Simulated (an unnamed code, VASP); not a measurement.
# Cs2ZnCl4 (Pnma): VASP beside the unnamed code, part 3 of 3

Aim: how closely do two programs agree when they are given the same cell, functional and k mesh? Of the first pair: The structure shown is the start of the unnamed-code relaxation below; VASP solves that cell, so the two are compared at the walk's first step.

VASP 6.6.1 and the unnamed code.

So far. Step 3 (VASP: single point, PBEsol, start cell, pair 1): The run ends at a pressure of -0.61 GPa, with forces up to 0.083 eV/Å.

## (6) VASP: single point, PBEsol, relaxed cell, pair 2

Level of this step: PBEsol; plane waves and PAW (Cs_sv, Zn, Cl) (VASP).

The same cell, functional, mesh and smearing now go to VASP, with its own data sets.

INCAR reads:

```
SYSTEM = Cs2ZnCl4
PREC = Accurate
ENCUT = 500
EDIFF = 1E-06
NELM = 120
ISMEAR = -1
SIGMA = 0.01
LREAL = .FALSE.
ALGO = Normal
GGA = PS
NBANDS = 136
LORBIT = 11
LWAVE = .FALSE.
LCHARG = .FALSE.
ISIF = 2
LASPH = .TRUE.
GGA_COMPAT = .FALSE.
EFERMI = MIDGAP
KPAR = 4
```

POSCAR reads:

```
Cs2ZnCl4
1.0
    9.6745991014      0.0000000000      0.0000000000
    0.0000000000      7.2838660522      0.0000000000
    0.0000000000      0.0000000000     12.9115481374
Cs Zn Cl
8 4 16
Direct
    0.6353835068      0.7500000000      0.5907427128
    0.3646164932      0.2500000000      0.4092572872
    0.1353835068      0.7500000000      0.9092572872
    0.8646164932      0.2500000000      0.0907427128
    0.9782895321      0.7500000000      0.3267771742
    0.0217104679      0.2500000000      0.6732228258
    0.4782895321      0.7500000000      0.1732228258
    0.5217104679      0.2500000000      0.8267771742
    0.2351173535      0.7500000000      0.5777849847
    0.7648826465      0.2500000000      0.4222150153
    0.7351173535      0.7500000000      0.9222150153
    0.2648826465      0.2500000000      0.0777849847
    0.0043090141      0.7500000000      0.5971733133
    0.9956909859      0.2500000000      0.4028266867
    0.5043090141      0.7500000000      0.9028266867
    0.4956909859      0.2500000000      0.0971733133
    0.3116347045      0.7500000000      0.4119464623
    0.6883652955      0.2500000000      0.5880535377
    0.8116347045      0.7500000000      0.0880535377
    0.1883652955      0.2500000000      0.9119464623
    0.3271113869      0.0024914281      0.6512278535
    0.6728886131      0.5024914281      0.3487721465
    0.8271113869      0.4975085719      0.8487721465
    0.1728886131      0.9975085719      0.1512278535
    0.6728886131      0.9975085719      0.3487721465
    0.3271113869      0.4975085719      0.6512278535
    0.1728886131      0.5024914281      0.1512278535
    0.8271113869      0.0024914281      0.8487721465
```

KPOINTS reads:

```
Automatic mesh
0
Gamma
3 4 2
0 0 0
```

PAW data sets: Cs_sv, Zn and Cl (PBE family, release 64).

Launch:

```
> mpirun -np 4 vasp_std
```

What it wrote:

```text
[banner, memory and clock lines left out]
running    4 mpi-ranks, on    1 nodes
[...]
[... a notice as in an earlier step ...]

 [... a notice as in an earlier step ...]

 LDA part: xc-table for (Slater+PW92), standard interpolation
 POSCAR, INCAR and KPOINTS ok, starting setup
[...]
entering main loop
       N       E                     dE             d eps       ncg     rms          rms(c)
DAV:   1     0.204420374649E+04    0.20442E+04   -0.96045E+04  3264   0.150E+03
DAV:   2     0.200105641397E+03   -0.18441E+04   -0.17848E+04  3960   0.331E+02
DAV:   3    -0.861380783851E+02   -0.28624E+03   -0.28510E+03  3560   0.150E+02
DAV:   4    -0.969430534075E+02   -0.10805E+02   -0.10761E+02  3840   0.349E+01
[...]
DAV:  14    -0.933740551248E+02   -0.19707E-04   -0.58677E-05  3536   0.193E-02    0.718E-03
DAV:  15    -0.933740585595E+02   -0.34347E-05   -0.86670E-06  3280   0.781E-03    0.326E-03
DAV:  16    -0.933740592018E+02   -0.64227E-06   -0.65926E-07  2360   0.219E-03
   1 F= -.93374059E+02 E0= -.93374059E+02  d E =0.000000E+00
```

Hardware: 4 MPI ranks of Intel Xeon Platinum 8259CL at 2.50GHz (Skylake/Cascade Lake), shared host.

Parts of OUTCAR (step 6):

```text
  Total        0.2854122      0.0647274      0.0961053      0.0000000      0.0000000      0.0000000
  in kB        0.5025855      0.1139791      0.1692328      0.0000000      0.0000000      0.0000000
  external PRESSURE =       0.2619325 kB  Pullay stress =       0.0000000 kB

 POSITION                                       TOTAL-FORCE (eV/Angst)
 -----------------------------------------------------------------------------------
      6.14708      5.46290      7.62740         0.005509      0.000000      0.004674
      3.52752      1.82097      5.28415        -0.005509      0.000000     -0.004674
      1.30978      5.46290     11.73992         0.005509      0.000000     -0.004674
      8.36482      1.82097      1.17163        -0.005509      0.000000      0.004674
      9.46456      5.46290      4.21920        -0.003589      0.000000      0.002388
      0.21004      1.82097      8.69235         0.003589      0.000000     -0.002388
      4.62726      5.46290      2.23657        -0.003589      0.000000     -0.002388
      5.04734      1.82097     10.67497         0.003589      0.000000      0.002388
      2.27467      5.46290      7.46010         0.000528      0.000000      0.000337
      7.39993      1.82097      5.45145        -0.000528      0.000000     -0.000337
      7.11197      5.46290     11.90722         0.000528      0.000000     -0.000337
      2.56263      1.82097      1.00432        -0.000528      0.000000      0.000337
      0.04169      5.46290      7.71043        -0.020745      0.000000      0.002446
      9.63291      1.82097      5.20112         0.020745      0.000000     -0.002446
[...]
-----------------------------------------------------------------------------------
    total drift:                                0.000000      0.000000      0.000000

  FREE ENERGIE OF THE ION-ELECTRON SYSTEM (eV)
  ---------------------------------------------------
  free  energy   TOTEN  =       -93.3740592018 eV

  energy  without entropy=      -93.3740592018  energy(sigma->0) =      -93.37405920

[... 1 part as in an earlier step ...]

[... 2 further parts left out ...]
[key lines of the parts left out:]
E-fermi :   1.3988
```

The run ends at a pressure of 0.03 GPa, with forces up to 0.021 eV/Å.

## (7) Side by side

What differs besides the data sets and the points named for the pairs above, as far as they apply: the cutoff is 420 eV in the unnamed code and 500 eV in VASP; the unnamed code's pressure holds a Pulay correction, VASP's none. Total energies have different zeros and are not compared.

Both answers:

```
              quantity  unnamed  VASP  difference
        pressure (GPa)    0.00   0.03       -0.03
gap on the k mesh (eV)   4.621  4.621       0.000
```

The largest component of a force difference here is 17 meV/Å. A gap on the mesh is an upper bound, since the band edges may lie between its points.

## (8) Results

| Property | Result |
| --- | --- |
| r.m.s. force difference (single point, PBEsol, start cell, pair 1) | 7.2 meV/Å |
| difference in gap on the k mesh (single point, PBEsol, relaxed cell, pair 2) | 1.5e-4 eV |
| r.m.s. force difference (single point, PBEsol, relaxed cell, pair 2) | 7.6 meV/Å |

In words: The r.m.s. force difference is 7.6 meV/Å (single point, PBEsol, relaxed cell, pair 2), within the 12 meV/Å picked in this series as the mark of a large difference. Such differences can come from data sets, numerical settings and the points named under the comparisons, not from the functional's error against experiment.

[Lines on the potential files, build, host, timing and source positions are cut from VASP's logs without a mark.]

[Logs are printed without paths, hosts, clocks, repeated set-up lines and the standing remarks that a program may print on its own settings, such as how far it seeks lower states.]

[Hosts, paths, dates, database ids (printed as entryN), source tags and the programs' standing remarks are cut or masked in the printed files.]

[VASP runs that did not converge can be left out without a line of their own.]
